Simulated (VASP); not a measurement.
# CdHgSe2 (P-4m2) in VASP: single point with PBEsol

Aim: the single point of CdHgSe2 with PBEsol.

Program: VASP 6.6.1. These are calculated values, not measurements. Logs are shortened: lines on timing, memory, paths and dates and some standing lists are left out, and cuts for length are marked.

## Step 1: The cell of the first run

It takes space group P-4m2 (No. 115, tetragonal). The conventional cell has a = 4.364 Å, b = 4.364 Å, c = 6.159 Å, α = 90.00°, β = 90.00°, γ = 90.00°. Within 3.5 Å of Cd (site symmetry -4m2) lie 4 Se at 2.66 Å. Within 3.5 Å of Hg (site symmetry -4m2) lie 4 Se at 2.68 Å. Se (site symmetry 2mm) has 2 Cd at 2.66 Å and 2 Hg at 2.68 Å within 3.5 Å.

## Step 2: Single point, PBEsol

INCAR reads:

```
ALGO = Normal
EDIFF = 1E-6
ENCUT = 500
GGA = PS
GGA_COMPAT = False
ISIF = 2
ISMEAR = -1
LASPH = True
LCHARG = False
LREAL = False
LWAVE = False
NBANDS = 26
NELM = 120
PREC = Accurate
SIGMA = 0.02
```

KPOINTS reads:

```
k-points
0
Gamma
  5 5 4
```

POSCAR reads:

```
CdHgSe2
1.0
    4.3642250000      0.0000000000      0.0000000000
    0.0000000000      4.3642250000      0.0000000000
    0.0000000000      0.0000000000      6.1592420000
Cd Hg Se
1 1 2
Direct
    0.5000000000      0.5000000000      0.5000000000
    0.0000000000      0.0000000000      0.0000000000
    0.0000000000      0.5000000000      0.2530090000
    0.5000000000      0.0000000000      0.7469910000
```

Potentials or basis: VASP PAW PBE potentials, release 64 (Cd, Hg, Se).

Run with:

```console
$ cat potpaw_PBE.64/Cd/POTCAR potpaw_PBE.64/Hg/POTCAR potpaw_PBE.64/Se/POTCAR > POTCAR
$ mpirun -np 1 vasp_std > vasp.out
```

OUTCAR:

```text
EDIFF = 1E-6
   ENCUT = 500
   GGA = PS
   ISIF = 2
   ISMEAR = -1
   LASPH = True
   LREAL = False
   NELM = 120
   PREC = Accurate

 ion  position               nearest neighbor table
   1  0.500  0.500  0.500-   3 2.66   4 2.66   4 2.66   3 2.66
   2  0.000  0.000  0.000-   3 2.68   4 2.68   3 2.68   4 2.68
   3  0.000  0.500  0.253-   1 2.66   1 2.66   2 2.68   2 2.68
   4  0.500  0.000  0.747-   1 2.66   1 2.66   2 2.68   2 2.68

  LATTYP: Found a simple tetragonal cell.
 ALAT       =     4.3642250000
 C/A-ratio  =     1.4113025795

  Lattice vectors:

 A1 = (   4.3642250000,   0.0000000000,   0.0000000000)
 A2 = (   0.0000000000,   4.3642250000,   0.0000000000)
 A3 = (   0.0000000000,   0.0000000000,   6.1592420000)

Analysis of symmetry for initial positions (statically):
=====================================================================
 Subroutine PRICEL returns:
 Original cell was already a primitive cell.

 Routine SETGRP: Setting up the symmetry group for a
 simple tetragonal supercell.

 Subroutine GETGRP returns: Found  8 space group operations
 (whereof  8 operations were pure point group operations)
 out of a pool of 16 trial point group operations.

The static configuration has the point symmetry D_2d.

Analysis of symmetry for dynamics (positions and initial velocities):
=====================================================================
 Subroutine PRICEL returns:
 Original cell was already a primitive cell.

 Routine SETGRP: Setting up the symmetry group for a
 simple tetragonal supercell.

 Subroutine GETGRP returns: Found  8 space group operations
 (whereof  8 operations were pure point group operations)
 out of a pool of 16 trial point group operations.

The dynamic configuration has the point symmetry D_2d.

 Subroutine INISYM returns: Found  8 space group operations
 (whereof  8 operations are pure point group operations),
 and found     1 'primitive' translations

----------------------------------------------------------------------------------------

                                     Primitive cell

  volume of cell :     117.3118

  direct lattice vectors                    reciprocal lattice vectors
     4.364225000  0.000000000  0.000000000     0.229135757  0.000000000  0.000000000
     0.000000000  4.364225000  0.000000000     0.000000000  0.229135757  0.000000000
     0.000000000  0.000000000  6.159242000     0.000000000  0.000000000  0.162357641

  length of vectors
     4.364225000  4.364225000  6.159242000     0.229135757  0.229135757  0.162357641

  position of ions in fractional coordinates (direct lattice)
     0.500000000  0.500000000  0.500000000
     0.000000000  0.000000000  0.000000000
     0.000000000  0.500000000  0.253009000
     0.500000000  0.000000000  0.746991000

  ion indices of the primitive-cell ions
   primitive index   ion index
                 1           1
                 2           2
                 3           3
                 4           4

----------------------------------------------------------------------------------------

 KPOINTS: k-points

Automatic generation of k-mesh.
 Grid dimensions read from file:
 generate k-points for:    5    5    4

 Generating k-lattice:

  Cartesian coordinates                     Fractional coordinates (reciprocal lattice)
     0.045827151  0.000000000  0.000000000     0.200000000  0.000000000  0.000000000
     0.000000000  0.045827151  0.000000000     0.000000000  0.200000000  0.000000000
     0.000000000  0.000000000  0.040589410     0.000000000  0.000000000  0.250000000

  Length of vectors
     0.045827151  0.045827151  0.040589410

  Shift w.r.t. Gamma in fractional coordinates (k-lattice)
     0.000000000  0.000000000  0.000000000

 Subroutine IBZKPT returns following result:
 ===========================================

 Found     18 irreducible k-points:

 Following reciprocal coordinates:
            Coordinates               Weight
  0.000000  0.000000  0.000000      1.000000
  0.200000  0.000000  0.000000      4.000000
  0.400000  0.000000  0.000000      4.000000
  0.200000  0.200000  0.000000      4.000000
  0.400000  0.200000  0.000000      8.000000
  0.400000  0.400000  0.000000      4.000000
[... 10 lines left out ...]
  0.400000  0.200000  0.500000      8.000000
  0.400000  0.400000  0.500000      4.000000
   k-points           NKPTS =     18   k-points in BZ     NKDIM =     18   number of bands    NBANDS=     26
   number of dos      NEDOS =    301   number of ions     NIONS =      4
   total plane-waves  NPLWV =  49152
   dimension x,y,z NGX =    32 NGY =   32 NGZ =   48
   dimension x,y,z NGXF=    64 NGYF=   64 NGZF=   96
   ions per type =               1   1   2
   NGX,Y,Z   is equivalent  to a cutoff of  12.19, 12.19, 12.96 a.u.
   NGXF,Y,Z  is equivalent  to a cutoff of  24.38, 24.38, 25.91 a.u.
 SYSTEM =  unknown system
   PREC   = accura    normal or accurate (medium, high low for compatibility)
   ISTART =      0    job   : 0-new  1-cont  2-samecut
   ICHARG =      2    charge: 1-file 2-atom 10-const
   ISPIN  =      1    spin polarized calculation?
   LNONCOLLINEAR =      F non collinear calculations
   LSORBIT =      F    spin-orbit coupling
   LASPH  =      T    aspherical Exc in radial PAW
   ENCUT  =  500.0 eV  36.75 Ry    6.06 a.u.   7.96  7.96 11.23*2*pi/ulx,y,z
   NELM   =    120;   NELMIN=  2; NELMDL= -5     # of ELM steps
   EDIFF  = 0.1E-05   stopping-criterion for ELM
   LREAL  =      F    real-space projection
   EDIFFG = 0.1E-04   stopping-criterion for IOM
   NSW    =      0    number of steps for IOM
   IBRION =     -1    ionic relax: 0-MD 1-quasi-New 2-CG
   NFREE  =      0    steps in history (QN), initial steepest desc. (CG)
   ISIF   =      2    stress and relaxation
   ISYM   =      2    0-nonsym 1-usesym 2-fastsym
   POTIM  = 0.5000    time-step for ionic-motion
   TEBEG  =    0.0;   TEEND  =   0.0 temperature during run
   PSTRESS=    0.0 pullay stress
   NELECT =      36.0000    total number of electrons
   NUPDOWN=      -1.0000    fix difference up-down
   EMIN   =  10.00;   EMAX   =-10.00  energy-range for DOS
   EFERMI =   0.00;   METHOD = LEGACY
   ISMEAR =    -1;   SIGMA  =   0.02  broadening in eV -4-tet -1-fermi 0-gaus
   EFERMI_NEDOS =   21; number of points for ismear=-14 and -15
   IALGO  =     38    algorithm
   IMIX   =      4    mixing-type and parameters
     AMIX     =   0.40;   BMIX     =  1.00
     AMIX_MAG =   1.60;   BMIX_MAG =  1.00
  volume/ion in A,a.u.               =      29.33       197.91
  Fermi-wavevector in a.u.,A,eV,Ry     =   1.104236  2.086703 16.590083  1.219337
  Thomas-Fermi vector in A             =   2.240706
   LORBIT       =      0    0 simple, 1 ext, 2 COOP (PROOUT), +10 PAW based schemes
   GGA     = PS    functional components
   LHFCALC =     F    Hartree Fock is set to
   AEXX    =    0.0000 exact exchange contribution
   IVDW    =     0    specifies the selected vdW correction
   LEPSILON=     F    determine dielectric tensor
   LRPA    =     F    only Hartree local field effects (RPA)
 non-spin polarized calculation
  energy-cutoff  :      500.00
  volume of cell :      117.31
 maximum number of plane-waves:      2992
 NGX is ok and might be reduce to    32
   NGX = 15   NGY = 15   NGZ = 23

 number of electron      35.9999987 magnetization

 Free energy of the ion-electron system (eV)
  ---------------------------------------------------
  ext. energy  EPLUGINS =         0.00000000
  ---------------------------------------------------
  free energy    TOTEN  =       -10.94926110 eV

  energy without entropy =      -10.94851077  energy(sigma->0) =      -10.94888593

 E-fermi :   0.8637     XC(G=0):  -8.9856

 val. band max:        0.8558034498   @ k =   0.0000   0.0000   0.0000
 cond. band min:       2.1453038941   @ k =   0.2000   0.0000   0.0000
 fundamental gap:      1.2895004443
 Fermi energy:         0.8637132707

 k-point     1 :       0.0000    0.0000    0.0000
  band No.  band energies     occupation
      1     -11.9481      2.00000
      2     -11.4276      2.00000
      3      -7.0748      2.00000
      4      -7.0748      2.00000
      5      -6.9319      2.00000
      6      -6.9248      2.00000
[... 18 lines left out ...]
     25       9.2605      0.00000
     26       9.7893      0.00000

 k-point     2 :       0.2000    0.0000    0.0000
  band No.  band energies     occupation
      1     -11.8561      2.00000
      2     -11.4328      2.00000
      3      -7.0672      2.00000
      4      -7.0570      2.00000
      5      -6.8986      2.00000
      6      -6.8792      2.00000
[... 18 lines left out ...]
     25       8.8786      0.00000
     26       9.4651      0.00000

 k-point     3 :       0.4000    0.0000    0.0000
  band No.  band energies     occupation
      1     -11.6554      2.00000
      2     -11.4890      2.00000
      3      -7.0544      2.00000
      4      -7.0038      2.00000
      5      -6.8529      2.00000
      6      -6.8450      2.00000
[... 18 lines left out ...]
     25       7.5496      0.00000
     26       8.1856      0.00000

 k-point     4 :       0.2000    0.2000    0.0000
  band No.  band energies     occupation
      1     -11.7725      2.00000
      2     -11.4287      2.00000
      3      -7.0557      2.00000
      4      -7.0242      2.00000
      5      -6.8707      2.00000
      6      -6.8463      2.00000
[... 18 lines left out ...]
     25       7.6581      0.00000
     26       8.3773      0.00000
[... 322 lines left out ...]
      1     -11.6197      2.00000
      2     -11.5804      2.00000
      3      -7.0656      2.00000
      4      -6.9939      2.00000
      5      -6.8649      2.00000
      6      -6.8639      2.00000
[... 18 lines left out ...]
     25       7.7251      0.00000
     26       7.7285      0.00000

 k-point    17 :       0.4000    0.2000    0.5000
  band No.  band energies     occupation
      1     -11.5385      2.00000
      2     -11.5127      2.00000
      3      -7.0377      2.00000
      4      -6.9351      2.00000
      5      -6.8849      2.00000
      6      -6.8053      2.00000
[... 18 lines left out ...]
     25       7.8387      0.00000
     26       8.0380      0.00000

 k-point    18 :       0.4000    0.4000    0.5000
  band No.  band energies     occupation
      1     -11.4571      2.00000
      2     -11.4511      2.00000
      3      -6.9766      2.00000
      4      -6.9235      2.00000
      5      -6.8483      2.00000
      6      -6.7793      2.00000
[... 18 lines left out ...]
     25       8.9664      0.00000
     26       8.9892      0.00000

------------------------ aborting loop because EDIFF is reached ----------------------------------------

  FORCE on cell =-STRESS in cart. coord.  units (eV):
  Direction    XX          YY          ZZ          XY          YZ          ZX
  --------------------------------------------------------------------------------------
  -------------------------------------------------------------------------------------
  Total       -0.7945160     -0.7945160     -0.8511005      0.0000000      0.0000000      0.0000000
  in kB      -10.8510479    -10.8510479    -11.6238471      0.0000000      0.0000000      0.0000000
  external PRESSURE =     -11.1086476 kB  Pullay stress =       0.0000000 kB

 VOLUME and BASIS-vectors are now :
 -----------------------------------------------------------------------------
  energy-cutoff  :      500.00
  volume of cell :      117.31
      direct lattice vectors                 reciprocal lattice vectors
     4.364225000  0.000000000  0.000000000     0.229135757  0.000000000  0.000000000
     0.000000000  4.364225000  0.000000000     0.000000000  0.229135757  0.000000000
     0.000000000  0.000000000  6.159242000     0.000000000  0.000000000  0.162357641

 POSITION                                       TOTAL-FORCE (eV/Angst)
 -----------------------------------------------------------------------------------
      2.18211      2.18211      3.07962        -0.000000     -0.000000      0.000000
      0.00000      0.00000      0.00000        -0.000000      0.000000      0.000000
      0.00000      2.18211      1.55834        -0.000000      0.000000     -0.011926
      2.18211      0.00000      4.60090         0.000000      0.000000      0.011926
 -----------------------------------------------------------------------------------
    total drift:                                0.000000      0.000000     -0.000000

  FREE ENERGIE OF THE ION-ELECTRON SYSTEM (eV)
  ---------------------------------------------------
  free  energy   TOTEN  =       -10.9492611012 eV

  energy  without entropy=      -10.9485107656  energy(sigma->0) =      -10.94888593
```

It took 29 s on 1 thread of Intel Xeon 8481C, shared host; peak memory 0.24 GiB.

Results:

```
Free energy            : -10.9493 eV
Pressure               : -1.1 GPa
Largest force          : 0.012 eV/Å
Band gap on the k mesh : zero (filled and empty bands touch)
```

Forces on the atoms (eV/Å):
```
Cd   0.000  0.000  0.000
Hg   0.000  0.000  0.000
Se   0.000  0.000 -0.012
Se   0.000  0.000  0.012
```

Caveat: semilocal functionals underestimate gaps, and a narrow one can read as zero; the PAW data sets were made with another functional, which shifts forces and pressure a little; spin-orbit coupling is left out, which moves the levels of the heavy elements.

The gap in the log of VASP goes by the Fermi energy; the results here count the filled bands.